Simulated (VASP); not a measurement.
# Ta2Ni (I4/mcm) in VASP: single point with PBEsol+U

Aim: the single point of Ta2Ni with PBEsol+U.

Program: VASP 6.6.1. These are calculated values, not measurements. Logs are shortened: lines on timing, memory, paths and dates and some standing lists are left out, and cuts for length are marked.

**1. The cell of the first run**

Symmetry: I4/mcm, No. 140, tetragonal system. Conventional cell: a = 6.216 Å, b = 6.216 Å, c = 4.872 Å, α = 90.00°, β = 90.00°, γ = 90.00°. Ta (site symmetry m2m) has 4 Ni at 2.64 Å and 11 Ta at 2.78 to 3.31 Å within 3.5 Å. Within 3.2 Å of Ni (site symmetry 422) lie 2 Ni at 2.44 Å and 8 Ta at 2.64 Å.

**2. Single point, PBEsol+U, collinear spin, antiferromagnetic start**

File INCAR:

```
SYSTEM = Ta2Ni
ALGO     = Normal         ! electronic algorithm
EDIFF    = 1E-6           ! SCF threshold, eV
ENCUT    = 590            ! plane-wave cutoff, eV
GGA      = PS             ! functional
GGA_COMPAT= .False.      
ISIF     = 2              ! what is computed and relaxed
ISMEAR   = -1             ! smearing method
ISPIN    = 2              ! spin polarisation
LASPH    = .True.         ! aspherical terms in the spheres
LCHARG   = .False.        ! write CHGCAR
LDAU     = .True.         ! DFT+U
LDAUJ    = 0 0          
LDAUL    = -1 2           ! shell
LDAUPRINT= 1            
LDAUTYPE = 2            
LDAUU    = 0 5            ! U, eV
LMAXMIX  = 4              ! l up to which the mixer works
LORBIT   = 11             ! projections on sites
LREAL    = .False.        ! projectors in reciprocal space
LWAVE    = .False.        ! write WAVECAR
MAGMOM   = 0 0 0 0 2 -2   ! initial moments
NBANDS   = 57             ! bands
NELM     = 200            ! most SCF steps
PREC     = Accurate       ! precision mode
SIGMA    = 0.1            ! smearing width, eV
```

File KPOINTS:

```
k-points
0
Gamma
  6 6 6
  0 0 0
```

File POSCAR:

```
Ta2Ni
1.0
   -3.1080000000      3.1080000000      2.4360000000
    3.1080000000     -3.1080000000      2.4360000000
    3.1080000000      3.1080000000     -2.4360000000
Ta Ni
4 2
Direct
    0.1580000000      0.6580000000      0.8160000000
    0.6580000000      0.8420000000      0.5000000000
    0.8420000000      0.3420000000      0.1840000000
    0.3420000000      0.1580000000      0.5000000000
    0.7500000000      0.7500000000      0.0000000000
    0.2500000000      0.2500000000      0.0000000000
```

Potentials or basis: VASP PAW PBE potentials, release 64 (Ta_sv_GW, Ni_sv_GW).

Command:

```
$ cat potpaw_PBE.64/Ta_sv_GW/POTCAR potpaw_PBE.64/Ni_sv_GW/POTCAR > POTCAR
$ mpirun -np 1 vasp_std > vasp.out
```

OUTCAR:

```text
SYSTEM = Ta2Ni
   EDIFF = 1E-6
   ENCUT = 590
   GGA = PS
   ISIF = 2
   ISMEAR = -1
   ISPIN = 2
   LASPH = .True.
   LORBIT = 11
   LREAL = .False.
   NELM = 200
   PREC = Accurate

 ion  position               nearest neighbor table
   1  0.158  0.658  0.816-   5 2.64   6 2.64   5 2.64   6 2.64   3 2.78   3 2.92   3 2.92   2 3.13
                             4 3.13   4 3.13   2 3.13
   2  0.658  0.842  0.500-   6 2.64   5 2.64   5 2.64   6 2.64   4 2.78   4 2.92   4 2.92   1 3.13
                             3 3.13   1 3.13   3 3.13
   3  0.842  0.342  0.184-   5 2.64   6 2.64   5 2.64   6 2.64   1 2.78   1 2.92   1 2.92   4 3.13
                             2 3.13   2 3.13   4 3.13
   4  0.342  0.158  0.500-   5 2.64   6 2.64   6 2.64   5 2.64   2 2.78   2 2.92   2 2.92   1 3.13
                             3 3.13   1 3.13   3 3.13
   5  0.750  0.750  0.000-   6 2.44   6 2.44   1 2.64   2 2.64   3 2.64   4 2.64   2 2.64   4 2.64
                             1 2.64   3 2.64
   6  0.250  0.250  0.000-   5 2.44   5 2.44   1 2.64   3 2.64   4 2.64   3 2.64   4 2.64   1 2.64
                             2 2.64   2 2.64

  LATTYP: Found a body centered tetragonal cell.
 ALAT       =     6.2160000000
 C/A-ratio  =     0.7837837838

  Lattice vectors:

 A1 = (  -3.1080000000,   3.1080000000,   2.4360000000)
 A2 = (   3.1080000000,  -3.1080000000,   2.4360000000)
 A3 = (   3.1080000000,   3.1080000000,  -2.4360000000)

Analysis of symmetry for initial positions (statically):
=====================================================================
 Subroutine PRICEL returns:
 Original cell was already a primitive cell.

 Routine SETGRP: Setting up the symmetry group for a
 body centered tetragonal supercell.

 Subroutine GETGRP returns: Found 16 space group operations
 (whereof  8 operations were pure point group operations)
 out of a pool of 16 trial point group operations.

The static configuration has the point symmetry C_4h.
 The point group associated with its full space group is D_4h.

Analysis of symmetry for dynamics (positions and initial velocities):
=====================================================================
 Subroutine PRICEL returns:
 Original cell was already a primitive cell.

 Routine SETGRP: Setting up the symmetry group for a
 body centered tetragonal supercell.

 Subroutine GETGRP returns: Found 16 space group operations
 (whereof  8 operations were pure point group operations)
 out of a pool of 16 trial point group operations.

The dynamic configuration has the point symmetry C_4h.
 The point group associated with its full space group is D_4h.

Analysis of structural, dynamic, and magnetic symmetry:
=====================================================================
 Subroutine PRICEL returns:
 Original cell was already a primitive cell.

 Routine SETGRP: Setting up the symmetry group for a
 body centered tetragonal supercell.

 Subroutine GETGRP returns: Found 16 space group operations
 (whereof  8 operations were pure point group operations)
 out of a pool of 16 trial point group operations.

The overall configuration has the point symmetry C_4h.
 The point group associated with its full space group is D_4h.
[... 174 lines left out ...]
  o =  0.7777  v =  1.0000  0.0000  0.0000  0.0000  0.0000  0.0000  0.0000  0.0000  0.0000  0.0000      0.0000  0.0000  0.0000  0.0000  0.0000  0.0000  0.0000  0.0000  0.0000  0.0000
  o =  0.7779  v =  0.0000  0.0000  0.0000  0.0000  0.0000  1.0000  0.0000  0.0000  0.0000  0.0000      0.0000  0.0000  0.0000  0.0000  0.0000  0.0000  0.0000  0.0000  0.0000  0.0000
  o =  0.8088  v =  0.0000 -0.0000 -0.0000 -0.0000  1.0000  0.0000  0.0000  0.0000  0.0000  0.0000      0.0000  0.0000  0.0000  0.0000  0.0000  0.0000  0.0000  0.0000  0.0000  0.0000
  o =  0.8090  v =  0.0000  0.0000  0.0000  0.0000  0.0000  0.0000  0.0000 -0.0000  0.0000 -1.0000      0.0000  0.0000  0.0000  0.0000  0.0000  0.0000  0.0000  0.0000  0.0000  0.0000
  o =  0.8248  v =  0.0000  0.8164  0.0000  0.5774  0.0000  0.0000  0.0000  0.0000  0.0000  0.0000      0.0000  0.0000  0.0000  0.0000  0.0000  0.0000  0.0000  0.0000  0.0000  0.0000
  o =  0.8248  v =  0.0000 -0.5774  0.0000  0.8164  0.0000  0.0000  0.0000  0.0000  0.0000  0.0000      0.0000  0.0000  0.0000  0.0000  0.0000  0.0000  0.0000  0.0000  0.0000  0.0000
  o =  0.8249  v =  0.0000  0.0000  0.0000  0.0000  0.0000  0.0000 -0.9704 -0.0000  0.2416 -0.0000      0.0000  0.0000  0.0000  0.0000  0.0000  0.0000  0.0000  0.0000  0.0000  0.0000
  o =  0.8249  v =  0.0000  0.0000  0.0000  0.0000  0.0000  0.0000  0.2416  0.0000  0.9704  0.0000      0.0000  0.0000  0.0000  0.0000  0.0000  0.0000  0.0000  0.0000  0.0000  0.0000

atom =   6  type =  2  l = 2

 onsite density matrix

spin component  1

  0.7779  0.0000  0.0000 -0.0000  0.0000
  0.0000  0.8249 -0.0000 -0.0000 -0.0000
  0.0000 -0.0000  0.7175  0.0000 -0.0000
 -0.0000 -0.0000  0.0000  0.8249  0.0000
  0.0000 -0.0000 -0.0000  0.0000  0.8090

spin component  2

  0.7777  0.0000  0.0000 -0.0000  0.0000
  0.0000  0.8248 -0.0000 -0.0000 -0.0000
  0.0000 -0.0000  0.7168  0.0000 -0.0000
 -0.0000 -0.0000  0.0000  0.8248  0.0000
  0.0000 -0.0000 -0.0000  0.0000  0.8088

 occupancies and eigenvectors

  o =  0.7168  v =  0.0000  0.0000  0.0000  0.0000  0.0000  0.0000  0.0000  1.0000  0.0000  0.0000      0.0000  0.0000  0.0000  0.0000  0.0000  0.0000  0.0000  0.0000  0.0000  0.0000
  o =  0.7175  v =  0.0000 -0.0000  1.0000 -0.0000 -0.0000  0.0000  0.0000  0.0000  0.0000  0.0000      0.0000  0.0000  0.0000  0.0000  0.0000  0.0000  0.0000  0.0000  0.0000  0.0000
  o =  0.7777  v =  0.0000  0.0000  0.0000  0.0000  0.0000  1.0000  0.0000  0.0000  0.0000  0.0000      0.0000  0.0000  0.0000  0.0000  0.0000  0.0000  0.0000  0.0000  0.0000  0.0000
  o =  0.7779  v =  1.0000  0.0000  0.0000  0.0000  0.0000  0.0000  0.0000  0.0000  0.0000  0.0000      0.0000  0.0000  0.0000  0.0000  0.0000  0.0000  0.0000  0.0000  0.0000  0.0000
  o =  0.8088  v =  0.0000  0.0000  0.0000  0.0000  0.0000  0.0000  0.0000  0.0000  0.0000 -1.0000      0.0000  0.0000  0.0000  0.0000  0.0000  0.0000  0.0000  0.0000  0.0000  0.0000
  o =  0.8090  v =  0.0000 -0.0000 -0.0000 -0.0000 -1.0000  0.0000  0.0000  0.0000  0.0000  0.0000      0.0000  0.0000  0.0000  0.0000  0.0000  0.0000  0.0000  0.0000  0.0000  0.0000
  o =  0.8248  v =  0.0000  0.0000  0.0000  0.0000  0.0000  0.0000 -0.2870  0.0000  0.9579 -0.0000      0.0000  0.0000  0.0000  0.0000  0.0000  0.0000  0.0000  0.0000  0.0000  0.0000
  o =  0.8248  v =  0.0000  0.0000  0.0000  0.0000  0.0000  0.0000 -0.9579  0.0000 -0.2870 -0.0000      0.0000  0.0000  0.0000  0.0000  0.0000  0.0000  0.0000  0.0000  0.0000  0.0000
  o =  0.8249  v =  0.0000  0.9175  0.0000 -0.3977 -0.0000  0.0000  0.0000  0.0000  0.0000  0.0000      0.0000  0.0000  0.0000  0.0000  0.0000  0.0000  0.0000  0.0000  0.0000  0.0000
  o =  0.8249  v =  0.0000 -0.3977 -0.0000 -0.9175  0.0000  0.0000  0.0000  0.0000  0.0000  0.0000      0.0000  0.0000  0.0000  0.0000  0.0000  0.0000  0.0000  0.0000  0.0000  0.0000

 number of electron      87.9999976 magnetization       0.0000000

 Free energy of the ion-electron system (eV)
  ---------------------------------------------------
  ext. energy  EPLUGINS =         0.00000000
  ---------------------------------------------------
  free energy    TOTEN  =       -67.58472662 eV

  energy without entropy =      -67.39370389  energy(sigma->0) =      -67.48921526

 E-fermi :   9.9310     XC(G=0): -13.3483

 val. band max:        9.9186579459   @ k =   0.5000   0.5000   0.1667
 cond. band min:       9.9555524578   @ k =  -0.3333   0.3333   0.0000
 fundamental gap:      0.0368945118
 Fermi energy:         9.9309795861

 spin component 1

 k-point     1 :       0.0000    0.0000    0.0000
  band No.  band energies     occupation
      1     -92.2481      1.00000
      2     -92.2326      1.00000
      3     -57.8355      1.00000
      4     -57.7904      1.00000
      5     -57.7398      1.00000
      6     -57.7398      1.00000
[... 2825 lines left out ...]
     55      14.2707      0.00000
     56      14.6085      0.00000

 [... further k-points ...]

 [bands above 56 left out]

------------------------ aborting loop because EDIFF is reached ----------------------------------------

  FORCE on cell =-STRESS in cart. coord.  units (eV):
  Direction    XX          YY          ZZ          XY          YZ          ZX
  --------------------------------------------------------------------------------------
  -------------------------------------------------------------------------------------
  Total       -5.0942671     -5.0942671     -5.6491129      0.0000000     -0.0000000      0.0000000
  in kB      -86.7147543    -86.7147543    -96.1593550      0.0000000     -0.0000000      0.0000000
  external PRESSURE =     -89.8629546 kB  Pullay stress =       0.0000000 kB

 VOLUME and BASIS-vectors are now :
 -----------------------------------------------------------------------------
  energy-cutoff  :      590.00
  volume of cell :       94.12
      direct lattice vectors                 reciprocal lattice vectors
    -3.108000000  3.108000000  2.436000000     0.000000000  0.160875161  0.205254516
     3.108000000 -3.108000000  2.436000000     0.160875161  0.000000000  0.205254516
     3.108000000  3.108000000 -2.436000000     0.160875161  0.160875161  0.000000000

 POSITION                                       TOTAL-FORCE (eV/Angst)
 -----------------------------------------------------------------------------------
      4.09013      0.98213      0.00000         0.112954      0.112954      0.000000
      2.12587      0.98213      2.43600        -0.112954      0.112954      0.000000
     -0.98213      2.12587      2.43600        -0.112954     -0.112954     -0.000000
      0.98213      2.12587      0.00000         0.112954     -0.112954      0.000000
      0.00000      0.00000      3.65400         0.000000      0.000000     -0.000000
      0.00000      0.00000      1.21800        -0.000000      0.000000     -0.000000
 -----------------------------------------------------------------------------------
    total drift:                               -0.000000     -0.000000      0.000000

  FREE ENERGIE OF THE ION-ELECTRON SYSTEM (eV)
  ---------------------------------------------------
  free  energy   TOTEN  =       -67.5847266223 eV

  energy  without entropy=      -67.3937038890  energy(sigma->0) =      -67.48921526

 total charge

# of ion       s       p       d       f       tot
--------------------------------------------------
    1        3.577   6.028   2.231   0.033  11.869
    2        3.577   6.028   2.231   0.033  11.869
    3        3.577   6.028   2.231   0.033  11.869
    4        3.577   6.028   2.231   0.033  11.869
    5        2.288   6.395   7.874   0.004  16.562
    6        2.288   6.395   7.874   0.004  16.562
--------------------------------------------------
tot         18.886  36.904  24.674   0.138  80.601

 magnetization (x)

# of ion       s       p       d       f       tot
--------------------------------------------------
    1        0.000   0.000   0.000   0.000   0.000
    2        0.000   0.000   0.000   0.000   0.000
    3        0.000   0.000   0.000   0.000   0.000
    4        0.000   0.000   0.000   0.000   0.000
    5       -0.000  -0.000  -0.001   0.000  -0.001
    6        0.000   0.000   0.001  -0.000   0.001
--------------------------------------------------
tot          0.000   0.000   0.000   0.000   0.000
```

Run time: 14 min. Hardware: 1 thread of Intel Xeon Platinum 8488C (Sapphire Rapids), shared host; peak memory 0.49 GiB.

Results:

```yaml
Free_energy: -67.5847 eV
Pressure: -9.0 GPa
Largest_force: 0.160 eV/Å
Band_gap_on_the_k_mesh: zero (filled and empty bands overlap)
Net_moment: 0.00 μB per cell
Valence_electrons_inside_the_program's_atomic_spheres: Ta 11.87; Ni 16.56
```

Forces on the atoms (eV/Å):
```
Ta   0.113  0.113  0.000
Ta  -0.113  0.113  0.000
Ta  -0.113 -0.113  0.000
Ta   0.113 -0.113  0.000
Ni   0.000  0.000  0.000
Ni   0.000  0.000  0.000
```

Eigenvalues of the final occupation matrices:
| site | spin | trace | eigenvalues |
| --- | --- | --- | --- |
| site 5 d | 1 | 3.95 | 0.72 0.78 0.81 0.82 0.82 |
| site 5 d | 2 | 3.95 | 0.72 0.78 0.81 0.82 0.82 |
| site 6 d | 1 | 3.95 | 0.72 0.78 0.81 0.82 0.82 |
| site 6 d | 2 | 3.95 | 0.72 0.78 0.81 0.82 0.82 |

Caveat: the cell stands under tension; the moments typed at the start vanished in this run; the PAW data sets were made with another functional, which shifts forces and pressure a little; spin-orbit coupling is left out, which moves the levels of the heavy elements; the U is typed as a test and isn't derived for this compound.

The gap in the log of VASP goes by the Fermi energy; the results here count the filled bands.